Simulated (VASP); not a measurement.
Crystal: Cr2Co.

```
Co Cr
1.0
     0.00000    3.26909    3.26909
     3.26909    0.00000    3.26909
     3.26909    3.26909    0.00000
Co Cr
2 4
Direct
  0.00000 0.00000 0.00000
  0.25000 0.25000 0.25000
  0.62500 0.62500 0.62500
  0.12500 0.62500 0.62500
  0.62500 0.12500 0.62500
  0.62500 0.62500 0.12500
```

The cell comes from a database or a generator and needn't be the stable form of this composition.

```yaml
Program: VASP 6.6.1
Task: single point
Functional: PBE
Potentials_or_basis: VASP PAW PBE potentials, release 64 (Co, Cr_pv)
Cutoff: 520 eV
k_mesh: 7 × 7 × 7
Occupations: fermi-dirac, width 0.05 eV
Spin: collinear spin, ferromagnetic start
Starting_moments: "[2.0, 2.0, 3.0, 3.0, 3.0, 3.0] μB"
```

On this cell: pressure -1.4 GPa; largest force zero by symmetry; net moment 1.05 μB per cell; site moments Co +0.62; Cr -0.03 μB; band gap on the k mesh none (metal or under the smearing width).

The same run follows on a disturbed copy (atoms moved at random, drawn with an rms of 0.05 Å):

```
Co Cr
1.0
     0.00000    3.26909    3.26909
     3.26909    0.00000    3.26909
     3.26909    3.26909    0.00000
Co Cr
2 4
Direct
  0.99970 0.99338 0.00376
  0.25592 0.24527 0.24096
  0.60782 0.63127 0.61831
  0.11496 0.63182 0.62831
  0.62993 0.14486 0.60883
  0.62834 0.62087 0.12332
```

**Question.** What does the disturbed cell give?

**Answer.** The energy (extrapolated to zero smearing) moves by +19.1 meV/atom; pressure -0.7 GPa; largest force 1.211 eV/Å; net moment 0.81 μB per cell; site moments Co +0.28, +0.71; Cr -0.03, -0.01, -0.04, -0.05 μB; band gap on the k mesh none (metal or under the smearing width).

Forces on the atoms (eV/Å):
```
Co   0.023 -0.093  0.157
Co   0.210  0.000  0.043
Cr   0.467  0.700  0.810
Cr  -0.575 -0.248 -0.084
Cr  -0.275  0.388 -1.113
Cr   0.150 -0.747  0.186
```

Stress tensor (GPa, compression positive):
```
-0.56  0.25 -0.08
 0.25 -0.69 -0.53
-0.08 -0.53 -0.77
```

Timing: of two timed runs behind this (PBE single point; inputs of 6 atoms), the shorter took 6.9 min of wall time and the longer 43 min, on one MPI rank of Intel Xeon Platinum 8175M (Skylake/Cascade Lake) or Intel Xeon Platinum 8259CL (Skylake/Cascade Lake). Launch command: `mpirun -np 1 vasp_std > vasp.out`. The hosts were shared with other jobs, which can slow a run.
